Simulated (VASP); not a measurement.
# TeAs (Fm-3m) in VASP: further runs

Runs on TeAs. Level: PBEsol+D3(BJ). Tasks: single point.

All numbers are computed with VASP 6.6.1; they aren't measurements. Logs are shortened: lines on timing, memory, paths and dates and some standing lists are left out, and cuts for length are marked.

## (1) The cell of the first run

The structure is cubic, space group Fm-3m (No. 225). Conventional cell: a = 5.534 Å, b = 5.534 Å, c = 5.534 Å, α = 90.00°, β = 90.00°, γ = 90.00°. Te (site symmetry m-3m) has 6 As at 2.77 Å within 3.6 Å. As (site symmetry m-3m) has 6 Te at 2.77 Å within 3.6 Å.

## (2) Single point, PBEsol+D3(BJ) (21.18 Å³/atom)

Input file INCAR:

```
SYSTEM = TeAs
PREC = Accurate
ENCUT = 520
EDIFF = 1E-6
ISMEAR = 0
SIGMA = 0.1
LREAL = .False.
LASPH = .True.
NELM = 80
ALGO = Normal
ISIF = 2
LWAVE = .False.
LCHARG = .True.
GGA = PS
IVDW = 12
LELF = .True.
LVHAR = .True.
NBANDS = 12
```

Input file KPOINTS:

```
Automatic mesh
0
Gamma
  12 12 12
  0 0 0
```

Input file POSCAR:

```
TeAs
1.0
    0.0000000000      2.7669885682      2.7669885682
    2.7669885682      0.0000000000      2.7669885682
    2.7669885682      2.7669885682      0.0000000000
Te As
1 1
Direct
    0.5000000000      0.5000000000      0.5000000000
    0.0000000000      0.0000000000      0.0000000000
```

Potentials or basis: VASP PAW PBE potentials, release 64 (Te, As).

Launch:

```
$ cat potpaw_PBE.64/Te/POTCAR potpaw_PBE.64/As/POTCAR > POTCAR
$ mpirun -np 1 vasp_std > vasp.out
```

OUTCAR:

```text
SYSTEM = TeAs
   PREC = Accurate
   ENCUT = 520
   EDIFF = 1E-6
   ISMEAR = 0
   LREAL = .False.
   LASPH = .True.
   NELM = 80
   ISIF = 2
   GGA = PS
   IVDW = 12
 IVDW          = 12

 ion  position               nearest neighbor table
   1  0.500  0.500  0.500-   2 2.77   2 2.77   2 2.77   2 2.77   2 2.77   2 2.77
   2  0.000  0.000  0.000-   1 2.77   1 2.77   1 2.77   1 2.77   1 2.77   1 2.77

  LATTYP: Found a face centered cubic cell.
 ALAT       =     5.5339771364

  Lattice vectors:

 A1 = (   0.0000000000,   2.7669885682,   2.7669885682)
 A2 = (   2.7669885682,   0.0000000000,   2.7669885682)
 A3 = (   2.7669885682,   2.7669885682,   0.0000000000)

Analysis of symmetry for initial positions (statically):
=====================================================================
 Subroutine PRICEL returns:
 Original cell was already a primitive cell.

 Routine SETGRP: Setting up the symmetry group for a
 face centered cubic supercell.

 Subroutine GETGRP returns: Found 48 space group operations
 (whereof 48 operations were pure point group operations)
 out of a pool of 48 trial point group operations.

The static configuration has the point symmetry O_h .

Analysis of symmetry for dynamics (positions and initial velocities):
=====================================================================
 Subroutine PRICEL returns:
 Original cell was already a primitive cell.

 Routine SETGRP: Setting up the symmetry group for a
 face centered cubic supercell.

 Subroutine GETGRP returns: Found 48 space group operations
 (whereof 48 operations were pure point group operations)
 out of a pool of 48 trial point group operations.

The dynamic configuration has the point symmetry O_h .

 Subroutine INISYM returns: Found 48 space group operations
 (whereof 48 operations are pure point group operations),
 and found     1 'primitive' translations

----------------------------------------------------------------------------------------

                                     Primitive cell

  volume of cell :      42.3694

  direct lattice vectors                    reciprocal lattice vectors
     0.000000000  2.766988568  2.766988568    -0.180701867  0.180701867  0.180701867
     2.766988568  0.000000000  2.766988568     0.180701867 -0.180701867  0.180701867
     2.766988568  2.766988568  0.000000000     0.180701867  0.180701867 -0.180701867

  length of vectors
     3.913112760  3.913112760  3.913112760     0.312984815  0.312984815  0.312984815

  position of ions in fractional coordinates (direct lattice)
     0.500000000  0.500000000  0.500000000
     0.000000000  0.000000000  0.000000000

  ion indices of the primitive-cell ions
   primitive index   ion index
                 1           1
                 2           2

----------------------------------------------------------------------------------------

 KPOINTS: Automatic mesh

Automatic generation of k-mesh.
 Grid dimensions read from file:
 generate k-points for:   12   12   12

 Generating k-lattice:

  Cartesian coordinates                     Fractional coordinates (reciprocal lattice)
    -0.015058489  0.015058489  0.015058489     0.083333333  0.000000000  0.000000000
     0.015058489 -0.015058489  0.015058489     0.000000000  0.083333333  0.000000000
     0.015058489  0.015058489 -0.015058489     0.000000000  0.000000000  0.083333333

  Length of vectors
     0.026082068  0.026082068  0.026082068

  Shift w.r.t. Gamma in fractional coordinates (k-lattice)
     0.000000000  0.000000000  0.000000000

 Subroutine IBZKPT returns following result:
 ===========================================

 Found     72 irreducible k-points:

 Following reciprocal coordinates:
            Coordinates               Weight
  0.000000  0.000000  0.000000      1.000000
  0.083333  0.000000  0.000000      8.000000
  0.166667  0.000000  0.000000      8.000000
  0.250000  0.000000  0.000000      8.000000
  0.333333  0.000000  0.000000      8.000000
  0.416667  0.000000  0.000000      8.000000
[... 16 lines left out ...]
  0.500000  0.166667  0.000000     24.000000
 -0.416667  0.166667  0.000000     24.000000
 [... further k-points ...]
   k-points           NKPTS =     72   k-points in BZ     NKDIM =     72   number of bands    NBANDS=     12
   number of dos      NEDOS =    301   number of ions     NIONS =      2
   total plane-waves  NPLWV =  27000
   dimension x,y,z NGX =    30 NGY =   30 NGZ =   30
   dimension x,y,z NGXF=    60 NGYF=   60 NGZF=   60
   ions per type =               1   1
   NGX,Y,Z   is equivalent  to a cutoff of  12.75, 12.75, 12.75 a.u.
   NGXF,Y,Z  is equivalent  to a cutoff of  25.49, 25.49, 25.49 a.u.
 SYSTEM =  TeAs
   PREC   = accura    normal or accurate (medium, high low for compatibility)
   ISTART =      0    job   : 0-new  1-cont  2-samecut
   ICHARG =      2    charge: 1-file 2-atom 10-const
   ISPIN  =      1    spin polarized calculation?
   LNONCOLLINEAR =      F non collinear calculations
   LSORBIT =      F    spin-orbit coupling
   LASPH  =      T    aspherical Exc in radial PAW
   ENCUT  =  520.0 eV  38.22 Ry    6.18 a.u.   7.28  7.28  7.28*2*pi/ulx,y,z
   NELM   =     80;   NELMIN=  2; NELMDL= -5     # of ELM steps
   EDIFF  = 0.1E-05   stopping-criterion for ELM
   LREAL  =      F    real-space projection
   EDIFFG = 0.1E-04   stopping-criterion for IOM
   NSW    =      0    number of steps for IOM
   IBRION =     -1    ionic relax: 0-MD 1-quasi-New 2-CG
   NFREE  =      0    steps in history (QN), initial steepest desc. (CG)
   ISIF   =      2    stress and relaxation
   ISYM   =      2    0-nonsym 1-usesym 2-fastsym
   POTIM  = 0.5000    time-step for ionic-motion
   TEBEG  =    0.0;   TEEND  =   0.0 temperature during run
   PSTRESS=    0.0 pullay stress
   NELECT =      11.0000    total number of electrons
   NUPDOWN=      -1.0000    fix difference up-down
   EMIN   =  10.00;   EMAX   =-10.00  energy-range for DOS
   EFERMI =   0.00;   METHOD = LEGACY
   ISMEAR =     0;   SIGMA  =   0.10  broadening in eV -4-tet -1-fermi 0-gaus
   EFERMI_NEDOS =   21; number of points for ismear=-14 and -15
   IALGO  =     38    algorithm
   IMIX   =      4    mixing-type and parameters
     AMIX     =   0.40;   BMIX     =  1.00
     AMIX_MAG =   1.60;   BMIX_MAG =  1.00
  volume/ion in A,a.u.               =      21.18       142.96
  Fermi-wavevector in a.u.,A,eV,Ry     =   1.044372  1.973576 14.840037  1.090712
  Thomas-Fermi vector in A             =   2.179121
   LORBIT       =      0    0 simple, 1 ext, 2 COOP (PROOUT), +10 PAW based schemes
   GGA     = PS    functional components
   LHFCALC =     F    Hartree Fock is set to
   AEXX    =    0.0000 exact exchange contribution
   IVDW    =    12    specifies the selected vdW correction
   LEPSILON=     F    determine dielectric tensor
   LRPA    =     F    only Hartree local field effects (RPA)
 non-spin polarized calculation
 Gauss-broadening in eV      SIGMA  =   0.10
  energy-cutoff  :      520.00
  volume of cell :       42.37
 maximum number of plane-waves:      1159
 NGX is ok and might be reduce to    30
   NGX = 15   NGY = 15   NGZ = 15

 number of electron      11.0000000 magnetization

 Free energy of the ion-electron system (eV)
  ---------------------------------------------------
  ext. energy  EPLUGINS =         0.00000000
  ---------------------------------------------------
  free energy    TOTEN  =        -8.14242637 eV

  energy without entropy =       -8.13688276  energy(sigma->0) =       -8.13965457

 E-fermi :   9.1396     XC(G=0): -10.8356

 val. band max:        9.1369611958   @ k =  -0.2500   0.1667   0.0000
 cond. band min:       9.1672859447   @ k =   0.5000   0.0833   0.0000
 fundamental gap:      0.0303247490
 Fermi energy:         9.1395934949

 k-point     1 :       0.0000    0.0000    0.0000
  band No.  band energies     occupation
      1      -7.0224      2.00000
      2       3.2857      2.00000
      3       5.9552      2.00000
      4       5.9552      2.00000
      5       5.9552      2.00000
      6      11.9398      0.00000
      7      11.9398      0.00000
      8      11.9398      0.00000
      9      13.5011      0.00000
     10      13.5011      0.00000
     11      13.5011      0.00000
     12      16.1004      0.00000

 k-point     2 :       0.0833    0.0000    0.0000
  band No.  band energies     occupation
      1      -6.9271      2.00000
      2       2.6984      2.00000
      3       5.9670      2.00000
      4       5.9670      2.00000
      5       6.3361      2.00000
      6      11.4686      0.00000
      7      11.4686      0.00000
      8      11.6443      0.00000
      9      13.4140      0.00000
     10      13.6866      0.00000
     11      13.6866      0.00000
     12      16.7276      0.00000

 k-point     3 :       0.1667    0.0000    0.0000
  band No.  band energies     occupation
      1      -6.6422      2.00000
      2       1.4911      2.00000
      3       6.0141      2.00000
      4       6.0141      2.00000
      5       6.9342      2.00000
      6      10.5100      0.00000
      7      10.5100      0.00000
      8      10.9690      0.00000
      9      13.5250      0.00000
     10      14.2285      0.00000
     11      14.2285      0.00000
     12      18.1537      0.00000
[... 286 lines left out ...]
 k-point    23 :       0.5000    0.1667    0.0000
  band No.  band energies     occupation
      1      -4.1350      2.00000
      2      -2.6286      2.00000
      3       4.1994      2.00000
      4       5.1621      2.00000
      5       5.7949      2.00000
      6       9.7724      0.00000
      7      10.5234      0.00000
      8      11.5290      0.00000
      9      14.5478      0.00000
     10      18.3223      0.00000
     11      19.1093      0.00000
     12      19.8264      0.00000

 k-point    24 :      -0.4167    0.1667    0.0000
  band No.  band energies     occupation
      1      -3.8192      2.00000
      2      -3.0150      2.00000
      3       3.7962      2.00000
      4       5.6212      2.00000
      5       6.2799      2.00000
      6       9.0622      1.72630
      7      10.0495      0.00000
      8      12.0077      0.00000
      9      16.1323      0.00000
     10      16.6758      0.00000
     11      17.4936      0.00000
     12      21.0797      0.00000

 [... further k-points ...]

------------------------ aborting loop because EDIFF is reached ----------------------------------------

 Edisp (eV)   -1.01017

 E8    (eV) :    -0.6698

  FORCE on cell =-STRESS in cart. coord.  units (eV):
  Direction    XX          YY          ZZ          XY          YZ          ZX
  --------------------------------------------------------------------------------------
  -------------------------------------------------------------------------------------
  Total       3.52584     3.52584     3.52584    -0.00000     0.00000    -0.00000
  in kB     133.32802   133.32802   133.32802    -0.00000     0.00000    -0.00000
  external pressure =      133.33 kB  Pullay stress =        0.00 kB

 VOLUME and BASIS-vectors are now :
 -----------------------------------------------------------------------------
  energy-cutoff  :      520.00
  volume of cell :       42.37
      direct lattice vectors                 reciprocal lattice vectors
     0.000000000  2.766988568  2.766988568    -0.180701867  0.180701867  0.180701867
     2.766988568  0.000000000  2.766988568     0.180701867 -0.180701867  0.180701867
     2.766988568  2.766988568  0.000000000     0.180701867  0.180701867 -0.180701867

 POSITION                                       TOTAL-FORCE (eV/Angst)
 -----------------------------------------------------------------------------------
      2.76699      2.76699      2.76699         0.000000      0.000000     -0.000000
      0.00000      0.00000      0.00000        -0.000000      0.000000      0.000000
 -----------------------------------------------------------------------------------
    total drift:                               -0.000000     -0.000000      0.000000

  FREE ENERGIE OF THE ION-ELECTRON SYSTEM (eV)
  ---------------------------------------------------
  free  energy   TOTEN  =        -9.1525949636 eV

  energy  without entropy=       -9.1470513505  energy(sigma->0) =       -9.14982316
```

Run time: 14 s. Hardware: 1 thread of Intel Xeon 6975P-C (Granite Rapids), shared host; peak memory 0.2 GiB.

What came out:

| Property | Result |
| --- | --- |
| Free energy | -9.1526 eV |
| Pressure | 13.3 GPa |
| Band gap on the k mesh | zero (an odd number of electrons leaves a band half filled) |
| Dispersion energy per atom | -0.505 eV |

Caveat: the cell differs from its parent crystal (volume scaled by 0.88); the PAW data sets were made with another functional, which shifts forces and pressure a little; spin-orbit coupling is left out, which moves the levels of the heavy elements.

[end of part 1 of 2]
